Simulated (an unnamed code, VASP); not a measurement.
# TiO2 (Anatase) in two plane-wave programs

Wanted: the spread between two codes on one cell, functional and k mesh. Of the first pair: The structure shown is the end of the unnamed-code relaxation below.

Calculated with the unnamed code; plane waves, with VASP 6.6.1 beside it; PBEsol.

### 1. Starting point

Symmetry: I4_1/amd, No. 141, tetragonal system. Conventional cell: a = 3.657 Å, b = 3.657 Å, c = 10.043 Å, α = 90.00°, β = 90.00°, γ = 90.00°. O has 3 Ti at 1.89 to 2.02 Å nearest. Nearest to Ti lie 6 O at 1.89 to 2.02 Å. Farther neighbours and most contacts between anions are not listed.

### 2. The unnamed code: relaxation, PBEsol

The unnamed code runs on its PAW soft_1 files.

This run makes the geometry at which the two programs are then compared.

Input file input.yaml:

```yaml
crystal:
  lattice:
    - [-1.8283139892, 1.8283139892, 4.9364468734]
    - [1.8283139892, -1.8283139892, 4.9364468734]
    - [1.8283139892, 1.8283139892, -4.9364468734]
  atoms:
    - { symbol: O, position: [0.203305325, 0.203305325, 0.0] }
    - { symbol: O, position: [0.953305325, 0.453305325, 0.5] }
    - { symbol: O, position: [0.546694675, 0.046694675, 0.5] }
    - { symbol: O, position: [0.796694675, 0.796694675, 0.0] }
    - { symbol: Ti, position: [0.0, 0.0, 0.0] }
    - { symbol: Ti, position: [0.75, 0.25, 0.5] }
  conventional_axes: [[0, 1, 1], [1, 0, 1], [1, 1, 0]]
kpoints:
  mp_grid: { grid: [12, 12, 12] }
hamiltonian:
  xc: pbesol
  pseudopotentials: { kind: paw, paw: { folder: soft_1 }, xc_functional: pbe }
scf:
  occupations: { method: fixed }
output:
  forces: true
  stress: true
  eigenvalues: true
relax:
  adjacent_minimum: "off"
  f_tol: 0.001
  max_steps: 60
  cell: { stress_tol: 0.01, fix: [a, b, gamma] }
```

On the command line:

```sh
$ dft run input.yaml --threads 4 --pin off --max-ram 16384MiB --backend cpu --events-out ev --progress --plain --runs-dir out
```

Numbers of over 12 decimals in the logs are rounded to 6 here.

The program printed:

```text
basis.fft_grid_basis auto: the FFT boxes are laid along the combinations [[1, 0, 1], [0, 1, 1], [0, 0, 1]] of the cell's own vectors, 3.657, 3.657 and 5.573 Å long. The dense box has 25×25×40 points. Along the cell's own vectors, as sized, it would have 40×40×40, 2.56 times as many. Of the 16 symmetry operations that the crystal satisfies within crystal.symmetry.tolerance (time reversal apart; of a slab, those that k [...]
Engine: dft, aarch64-unknown-linux-gnu
Pseudopotentials: kind: paw
Pseudopotential: O, paw, valence charge 6, recommended cutoff 420 eV (normal), soft_1/O.paw
Pseudopotential: Ti, paw, valence charge 12, recommended cutoff 420 eV (normal), soft_1/Ti.paw
Functional definition: PBEsol
  exchange = pbesol_x
  correlation = pbesol_c
Crystal: 6 atoms, lattice volume = 66.005 Å³
Basis set: ecut = 420 eV, 1317 PW (Γ), FFT grids on a1+a3, a2+a3, a3, exchange–correlation on 50×50×80 points (8 copies of the dense FFT grid, shifted against one another)
Bands: 30, of which v1, the nominal top of the filled ones, is band 24 counted from 1 (23 counted from 0)
Symmetry: 16 space group operations
Space group: I41/amd (ITA 141), of the structure as read, at distance tolerance 4.0e-5 Å
k-points: 163 of 1728
Non-local potential: O, projectors of the file, l = 0: 2, l = 1: 2, l = 2: 1
Non-local potential: Ti, projectors of the file, l = 0: 3, l = 1: 2, l = 2: 3, l = 3: 1
PAW form: soft (Blöchl's): semilocal exchange-correlation on the pseudo side does not see the compensation charge
PAW frozen core: O, regenerated for the run's functional, and the local potential with it (the file was generated under x = pbe(κ = 0.804, μ = 0.219515), c = pbe(β = 0.066725))
PAW frozen core: Ti, regenerated for the run's functional, and the local potential with it (the file was generated under x = pbe(κ = 0.804, μ = 0.219515), c = pbe(β = 0.066725))
PAW one-centre angular grid: O, 110 points (default); XC on 64 Gauss nodes
PAW one-centre angular grid: Ti, 590 points (default); XC on 64 Gauss nodes
Initial density: superposition of atomic densities (chi_scale 0.1, normalization cell, long waves kept (reshape's long-wave potential 0.00 eV rms))
Initial wavefunctions: pseudopotential atomic-orbital guess
Functional: x = pbesol(κ = 0.804, μ = 0.123457), c = pbesol(β = 0.046)
SCF iter   1: F=—  HF=-7200.104276 eV  |F-HF|=—  |Δ(HF+E_count)|=         —  Δρ=6.04e-2  dr2=2.58e0  ethr=3.10e-3  ⟨swp⟩=3.7  Hψ=15801  notcnv=0  defer=316
preconditioner: auto → Resta (q_TF=auto, 2.587 Å⁻¹)  ε∞=7.5  [insulator: Δε(μ)=2.518 eV  Ē_g=10.148 eV  n_scr=24 (ndim 8)  ℏωp=25.9 eV  f_vac=0.000  ε∞_Penn≈7.5]
SCF iter   2: F=—  HF=-7199.797629 eV  |F-HF|=—  |Δ(HF+E_count)|=   3.07e-1  Δρ=3.53e-2  dr2=8.43e-1  ethr=3.10e-3  ⟨swp⟩=2.3  Hψ=8770  notcnv=0  defer=331
SCF iter   3: F=—  HF=-7199.688729 eV  |F-HF|=—  |Δ(HF+E_count)|=   1.09e-1  Δρ=2.15e-2  dr2=3.85e-1  ethr=1.76e-3  ⟨swp⟩=2.0  Hψ=7191  notcnv=0  defer=331
SCF iter   4: F=—  HF=-7199.623726 eV  |F-HF|=—  |Δ(HF+E_count)|=   6.50e-2  Δρ=5.02e-3  dr2=1.99e-2  ethr=8.02e-4  ⟨swp⟩=2.2  Hψ=8345  notcnv=0  defer=354
SCF iter   5: F=—  HF=-7199.632417 eV  |F-HF|=—  |Δ(HF+E_count)|=   8.69e-3  Δρ=1.80e-3  dr2=2.28e-3  ethr=4.15e-5  ⟨swp⟩=2.3  Hψ=7390  notcnv=0  defer=649
SCF iter   6: F=—  HF=-7199.634636 eV  |F-HF|=—  |Δ(HF+E_count)|=   2.22e-3  Δρ=2.94e-4  dr2=3.58e-5  ethr=4.75e-6  ⟨swp⟩=2.0  Hψ=7058  notcnv=0  defer=652
SCF iter   7: F=—  HF=-7199.634575 eV  |F-HF|=—  |Δ(HF+E_count)|=   6.03e-5  Δρ=4.35e-5  dr2=1.10e-6  ethr=7.46e-8  ⟨swp⟩=2.0  Hψ=7273  notcnv=0  defer=278
SCF iter   8: F=-7199.634577 eV  HF=-7199.634577 eV  |F-HF|=8.93e-10  |Δ(HF+E_count)|=   1.48e-6  Δρ=1.10e-5  dr2=8.60e-8  ethr=2.08e-10  ⟨swp⟩=10.3  Hψ=23267  notcnv=0
SCF 1 converged in 8 iterations: F = -7199.634577 eV  dr2 = 8.60e-8
  greatest PAW one-centre occupation: 0.998 electrons in one spin orbital (limit 2), on the Ti atom at site 5 (counted from 0), in its partial waves of l = 0
relax step   1: F+E_penalty+E_count = -7199.63457695 eV  Δ(F+E_penalty+E_count) = +0.000e0 eV  max|allowed force component| = 5.574e-2 eV/Å  Δτ_max = 0.0000 Å  P = +8.720 GPa  Ω = 66.005 Å³  fix = [a, b, gamma]  reactions: a +11.479, b +11.479 GPa  (8 SCF iters, dr2 threshold 1.00e-7 eV, accepted)
[...]
relax step   6: F+E_penalty+E_count = -7199.64832185 eV  Δ(F+E_penalty+E_count) = -3.520e-3 eV  max|allowed force component| = 8.991e-4 eV/Å  Δτ_max = 0.0000 Å  P = +5.509 GPa  Ω = 67.085 Å³  fix = [a, b, gamma]  reactions: a +8.164, b +8.164 GPa  stress off target by 1.98e-1 GPa on what of the cell is left free  SCF on the basis re-selected at this cell (its energy is not comparable with the rows above)  (7 SCF iters)
[...]
relax step   7: F+E_penalty+E_count = -7199.64820189 eV  Δ(F+E_penalty+E_count) = +1.200e-4 eV  max|allowed force component| = 8.622e-5 eV/Å  Δτ_max = 0.0007 Å  P = +5.339 GPa  Ω = 67.140 Å³  energy of the carried Pulay correction = -1.533e-4 eV  fix = [a, b, gamma]  reactions: a +8.007, b +8.007 GPa  (5 SCF iters, dr2 threshold 9.84e-8 eV, accepted)
[...]
relax step   8: F+E_penalty+E_count = -7199.64837238 eV  Δ(F+E_penalty+E_count) = -1.705e-4 eV  max|allowed force component| = 9.978e-5 eV/Å  Δτ_max = 0.0000 Å  P = +5.341 GPa  Ω = 67.140 Å³  fix = [a, b, gamma]  reactions: a +8.007, b +8.007 GPa  stress off target by 8.97e-3 GPa on what of the cell is left free  SCF on the basis re-selected at this cell (its energy is not comparable with the rows above)  (6 SCF iters)
basis re-selected at this cell: Δ(F+E_penalty+E_count) = -1.705e-4 eV, ΔP = +0.002 GPa vs the last step (what re-selecting the basis moved, of the pressure what is left beyond the Pulay correction that the steps carried, after the strain that the cell walked since its last selection, with what the two solves' SCF thresholds leave and, on support functions, any second-order correction that the steps lacked; it is no m [...]
SCF converged after 6 iterations
Free energy (F): -7199.648372 eV
Harris-Foulkes:  -7199.648372 eV  (|F-HF|=9.09e-13)
Internal energy: -7199.648372 eV  (E = F + TS)
E sigma→0 (E₀):  -7199.648372 eV
Fermi energy:    7.270610 eV
--- Per-component energies (eV) ---
  E_band       = -448.732201
  E_kinetic    = 1234.480659
  E_local      = -3665.124223  (includes V_loc(G=0)·N_el)
  E_nonlocal   = 328.231755
  E_hartree    = 1411.616654
  E_xc         = -515.397760
  E_vxc        = -655.655808  (∫ρ·V_xc dr)
  E_paw        = -2658.403249  (= ΣΔE_a)
  E_vpaw       = -513.900840  (= ΣTr[D̂ρ^β])
  E_aug_tail   = 0.002933  (compensation charges beyond the density's cutoff)
  E_ewald      = -3335.475061
  E_core_change = 0.419921  (= ΣΔE_core)
  E_smearing   = -0.000000  (= −TS)
  E_closure    = 0.000000  (closes the sum)
  Σ components = -7199.648372   (vs F -7199.648372, Δ=0.00e0)
--- Forces (eV/Å), atoms counted from 1 ---
  atom   1  O      0.00000000    -0.00000000     0.00009978
  atom   2  O      0.00000000     0.00000000     0.00009978
  atom   3  O      0.00000000    -0.00000000    -0.00009978
  atom   4  O      0.00000000    -0.00000000    -0.00009978
  atom   5  Ti     0.00000000     0.00000000     0.00000000
  atom   6  Ti     0.00000000     0.00000000     0.00000000
  max |Σ_I F_I| component: 3.04e-18 eV/Å
--- Stress (GPa, compression-positive) ---
        8.007414       0.000000       0.000000
        0.000000       8.007414       0.000000
       -0.000000       0.000000       0.008966
  P = ⅓ Tr σ = 5.3413 GPa (53.413 kbar)
--- Band table (eV; the first three rows and the last of 163) ---
  k-point 0: bands = [... 20 lower, 6.4078, 6.4092, 6.9325, 6.9325, 9.7389, 10.3189, 12.0080, 12.0080, ... 2 higher]
  k-point 1: bands = [... 20 lower, 6.2985, 6.4784, 6.5818, 7.0307, 10.0642, 10.3881, 11.6651, 11.7310, ... 2 higher]
  k-point 2: bands = [... 20 lower, 5.9646, 6.0123, 6.6493, 7.2150, 10.4463, 10.7357, 11.0651, 11.3985, ... 2 higher]
  k-point 162: bands = [... 20 lower, 6.1039, 6.1039, 7.2322, 7.2322, 10.0200, 10.0200, 11.6278, 11.6278, ... 2 higher]
--- Relaxed structure (6 steps of the walk, 6 accepted, 2 SCFs on fresh bases) ---
  F+E_penalty+E_count = -7199.64837238 eV   max|allowed force component| = 9.978e-5 eV/Å   (the final SCF, on the basis selected at the relaxed cell)
  cell:  # Å, volume = 67.1399 Å³
    - [-1.8283139892, 1.8283139892, 5.021336]
    - [1.8283139892, -1.8283139892, 5.021336]
    - [1.8283139892, 1.8283139892, -5.021336]
  atoms:
    - { symbol: O, position: [0.201227, 0.201227, 0] }
    - { symbol: O, position: [0.951227, 0.451227, 0.500000] }
    - { symbol: O, position: [0.548773, 0.048773, 0.5] }
    - { symbol: O, position: [0.798773, 0.798773, 0] }
    - { symbol: Ti, position: [0, 0, 0] }
    - { symbol: Ti, position: [0.75, 0.250000, 0.500000] }
```

It took 36 s on 4 threads of Arm Neoverse V1, shared host; peak memory 0.56 GiB.

Reading the cycles: dr2 is the Hartree energy of the density residual (eV), the measure of convergence; HF is the Harris–Foulkes estimate of the energy, which meets the free energy F at convergence.

### 3. VASP: single point, PBEsol, cell relaxed in part, pair 1

The same cell, functional and mesh now go to VASP, with its own data sets.

Lines of VASP's logs that name or quote its potential files are left out.

Input file INCAR:

```
SYSTEM = TiO2
PREC = Accurate
ENCUT = 600
EDIFF = 1E-06
NELM = 120
ISMEAR = 0
SIGMA = 0.01
LREAL = .FALSE.
ALGO = Normal
GGA = PS
NBANDS = 30
LASPH = .TRUE.
LORBIT = 11
LWAVE = .FALSE.
LCHARG = .FALSE.
ISIF = 2
GGA_COMPAT = .FALSE.
EFERMI = MIDGAP
KPAR = 2
```

Input file POSCAR:

```
TiO2
1.0
   -1.8283139892      1.8283139892      5.0213362931
    1.8283139892     -1.8283139892      5.0213362931
    1.8283139892      1.8283139892     -5.0213362931
O Ti
4 2
Direct
    0.2012265360      0.2012265360      0.0000000000
    0.9512265360      0.4512265360      0.5000000000
    0.5487734640      0.0487734640      0.5000000000
    0.7987734640      0.7987734640      0.0000000000
    0.0000000000      0.0000000000      0.0000000000
    0.7500000000      0.2500000000      0.5000000000
```

Input file KPOINTS:

```
Automatic mesh
0
Gamma
12 12 12
0 0 0
```

PAW data sets: O and Ti_sv (PBE family, release 64).

On the command line:

```sh
$ mpirun -np 2 vasp_std
```

The program printed:

```text
[banner, memory and clock lines left out]
running    2 mpi-ranks, on    1 nodes
 distrk:  each k-point on    1 cores,    2 groups
 distr:  one band on    1 cores,    1 groups

 POSCAR found type information on POSCAR O Ti
 POSCAR found :  2 types and       6 ions
|                                                                             |
|               ----> ADVICE to this user running VASP <----                  |
|                                                                             |
|     You enforced a specific xc type in the INCAR file but a different       |
|     [... a line on the potential file left out ...]
|     I HOPE YOU KNOW WHAT YOU ARE DOING!                                     |
|                                                                             |

 LDA part: xc-table for (Slater+PW92), standard interpolation
 POSCAR, INCAR and KPOINTS ok, starting setup
 FFT: planning ... GRIDC
 FFT: planning ... GRID_SOFT
 FFT: planning ... GRID
 WAVECAR not read
 entering main loop
       N       E                     dE             d eps       ncg     rms          rms(c)
DAV:   1     0.714841002118E+03    0.71484E+03   -0.26809E+04  9780   0.206E+03
DAV:   2     0.520199810287E+02   -0.66282E+03   -0.63043E+03 10432   0.582E+02
DAV:   3    -0.666135788725E+02   -0.11863E+03   -0.11600E+03 14416   0.216E+02
DAV:   4    -0.721177752035E+02   -0.55042E+01   -0.54962E+01 14240   0.483E+01
DAV:   5    -0.723344089069E+02   -0.21663E+00   -0.21656E+00 13590   0.788E+00    0.335E+01
DAV:   6    -0.564001883438E+02    0.15934E+02   -0.97016E+01 13160   0.980E+01    0.117E+01
DAV:   7    -0.562490352966E+02    0.15115E+00   -0.13988E+01 13194   0.304E+01    0.901E+00
DAV:   8    -0.562953616390E+02   -0.46326E-01   -0.32423E+00 12176   0.188E+01    0.422E+00
DAV:   9    -0.561094677745E+02    0.18589E+00   -0.11058E+00 12484   0.104E+01    0.959E-01
DAV:  10    -0.561210682590E+02   -0.11600E-01   -0.11782E-01 11588   0.256E+00    0.620E-01
DAV:  11    -0.561140649474E+02    0.70033E-02   -0.37327E-02 11428   0.132E+00    0.933E-02
DAV:  12    -0.561142855864E+02   -0.22064E-03   -0.24528E-03 11530   0.539E-01    0.146E-01
DAV:  13    -0.561141557185E+02    0.12987E-03   -0.35445E-04 12624   0.194E-01    0.401E-02
DAV:  14    -0.561141493396E+02    0.63788E-05   -0.90514E-05 13792   0.922E-02    0.115E-02
DAV:  15    -0.561141505634E+02   -0.12238E-05   -0.12804E-05 13678   0.314E-02    0.660E-03
DAV:  16    -0.561141505436E+02    0.19802E-07   -0.73662E-07  6444   0.936E-03
   1 F= -.56114151E+02 E0= -.56114151E+02  d E =0.000000E+00
```

Hardware: 2 MPI ranks of Intel Xeon Platinum 8581C at 2.10GHz (Emerald Rapids), shared host.

OUTCAR, selected parts (step 3):

```text
ion  position               nearest neighbor table
   1  0.201  0.201  0.000-   6 1.89   6 1.89   5 2.02
   2  0.951  0.451  0.500-   5 1.89   5 1.89   6 2.02
   3  0.549  0.049  0.500-   5 1.89   5 1.89   6 2.02
   4  0.799  0.799  0.000-   6 1.89   6 1.89   5 2.02
   5  0.000  0.000  0.000-   3 1.89   2 1.89   3 1.89   2 1.89   1 2.02   4 2.02
   6  0.750  0.250  0.500-   4 1.89   1 1.89   4 1.89   1 1.89   2 2.02   3 2.02

  LATTYP: Found a body centered tetragonal cell.
 ALAT       =     3.6566279784
 C/A-ratio  =     2.7464299474

 Subroutine GETGRP returns: Found 16 space group operations
 (whereof  8 operations were pure point group operations)

The static configuration has the point symmetry D_2d.
 The point group associated with its full space group is D_4h.

 Found    163 irreducible k-points:

   k-points           NKPTS =    163   k-points in BZ     NKDIM =    163   number of bands    NBANDS=     30

   dimension x,y,z NGX =    48 NGY =   48 NGZ =   48
   dimension x,y,z NGXF=    96 NGYF=   96 NGZF=   96

   ENCUT  =  600.0 eV  44.10 Ry    6.64 a.u.  11.28 11.28 11.28*2*pi/ulx,y,z

   NELECT =      48.0000    total number of electrons

 k-points in reciprocal lattice and weights: Automatic mesh
   0.00000000  0.00000000  0.00000000       0.001
   0.08333333 -0.00000000  0.00000000       0.005
   0.16666667 -0.00000000  0.00000000       0.005
   0.25000000 -0.00000000  0.00000000       0.005
   0.33333333 -0.00000000  0.00000000       0.005
   0.41666667  0.00000000  0.00000000       0.005
   0.50000000 -0.00000000  0.00000000       0.002
   0.08333333  0.08333333  0.00000000       0.005
   0.16666667  0.08333333  0.00000000       0.009
[...]
-0.41666667 -0.41666667  0.41666667       0.001
   0.50000000  0.50000000  0.50000000       0.001

 average (electrostatic) potential at core
       1 -70.1214       2 -70.1214       3 -70.1214       4 -70.1214       5 -76.5512
       6 -76.5512

 E-fermi :   4.5752

 k-point     1 :       0.0000    0.0000    0.0000
  band No.  band energies     occupation
    ...
     20       2.4825      2.00000
     21       2.4825      2.00000
     22       2.4850      2.00000
     23       3.0120      2.00000
     24       3.0120      2.00000
     25       5.7964      0.00000
     26       6.3773      0.00000
     27       8.0670      0.00000
     28       8.0670      0.00000
     29       8.1048      0.00000
    ...

 k-point     2 :       0.0833   -0.0000    0.0000
  band No.  band energies     occupation
    ...
     20       2.3369      2.00000
     21       2.4745      2.00000
     22       2.5132      2.00000
     23       2.8761      2.00000
     24       3.0272      2.00000
     25       5.9732      0.00000
     26       6.4173      0.00000
     27       7.7893      0.00000
     28       7.8722      0.00000
     29       8.0365      0.00000
    ...

 k-point     3 :       0.1667   -0.0000    0.0000
  band No.  band energies     occupation
    ...
     20       1.9528      2.00000
     21       2.3942      2.00000
     22       2.5621      2.00000
     23       2.6240      2.00000
     24       3.0620      2.00000
     25       6.3761      0.00000
     26       6.5475      0.00000
     27       7.3412      0.00000
     28       7.4992      0.00000
     29       7.9768      0.00000
    ...

  Total        3.5655241      3.5655241      0.1840333      0.0000000      0.0000000      0.0000000
  in kB       85.0850189     85.0850189      4.3916335      0.0000000      0.0000000      0.0000000
  external PRESSURE =      58.1872238 kB  Pullay stress =       0.0000000 kB

  energy-cutoff  :      600.00
  volume of cell :       67.14
      direct lattice vectors                 reciprocal lattice vectors
    -1.828313989  1.828313989  5.021336293     0.000000000  0.273476002  0.099575087
     1.828313989 -1.828313989  5.021336293     0.273476002  0.000000000  0.099575087
     1.828313989  1.828313989 -5.021336293     0.273476002  0.273476002  0.000000000

 POSITION                                       TOTAL-FORCE (eV/Angst)
 -----------------------------------------------------------------------------------
      0.00000      0.00000      2.02085         0.000000     -0.000000      0.007260
      0.00000      1.82831      4.53152        -0.000000      0.000000      0.007260
      0.00000      1.82831      0.48982        -0.000000      0.000000     -0.007260
      0.00000      0.00000      8.02182         0.000000     -0.000000     -0.007260
      0.00000      0.00000      0.00000        -0.000000     -0.000000     -0.000000
     -0.00000      1.82831      2.51067        -0.000000     -0.000000     -0.000000
 -----------------------------------------------------------------------------------
    total drift:                               -0.000000     -0.000000      0.000000

  FREE ENERGIE OF THE ION-ELECTRON SYSTEM (eV)
  ---------------------------------------------------
  free  energy   TOTEN  =       -56.1141505436 eV

  energy  without entropy=      -56.1141505436  energy(sigma->0) =      -56.11415054

 total charge
# of ion       s       p       d       tot
------------------------------------------
    1        1.566   3.508   0.000   5.073
    2        1.566   3.508   0.000   5.073
    3        1.566   3.508   0.000   5.073
    4        1.566   3.508   0.000   5.073
    5        2.238   6.317   1.815  10.371
    6        2.238   6.317   1.815  10.371
--------------------------------------------------
tot         10.739  26.665   3.631  41.035

[... 3 further parts left out ...]
```

The run ends at a pressure of 5.82 GPa, with forces up to 0.0073 eV/Å.

### 4. Differences

Known differences besides the potentials themselves: fixed occupations in the unnamed code, narrow Gaussian smearing in VASP; the cutoff is 420 eV in the unnamed code and 600 eV in VASP; the unnamed code makes its cores anew for this functional, VASP keeps those of its PBE data sets; the unnamed code's pressure holds a Pulay correction, VASP's none. Total energies have different zeros and are not compared.

Compared:

```csv
quantity,unnamed code,VASP,difference
pressure (GPa),5.34,5.82,-0.48
gap on the k mesh (eV),2.468,2.442,+0.026
```

The largest component of a force difference here is 7 meV/Å. A gap on the mesh is an upper bound, since the band edges may lie between its points.

(Continued in part 2 of 2.)

[Lines on the potential files, build, host, timing and source positions are cut from VASP's logs without a mark.]

[Logs are printed without paths, hosts, clocks, repeated set-up lines and the standing remarks that a program may print on its own settings, such as how far it seeks lower states.]

[Hosts, paths, dates, database ids (printed as entryN), source tags and the programs' standing remarks are cut or masked in the printed files.]

[VASP runs that did not converge can be left out without a line of their own.]
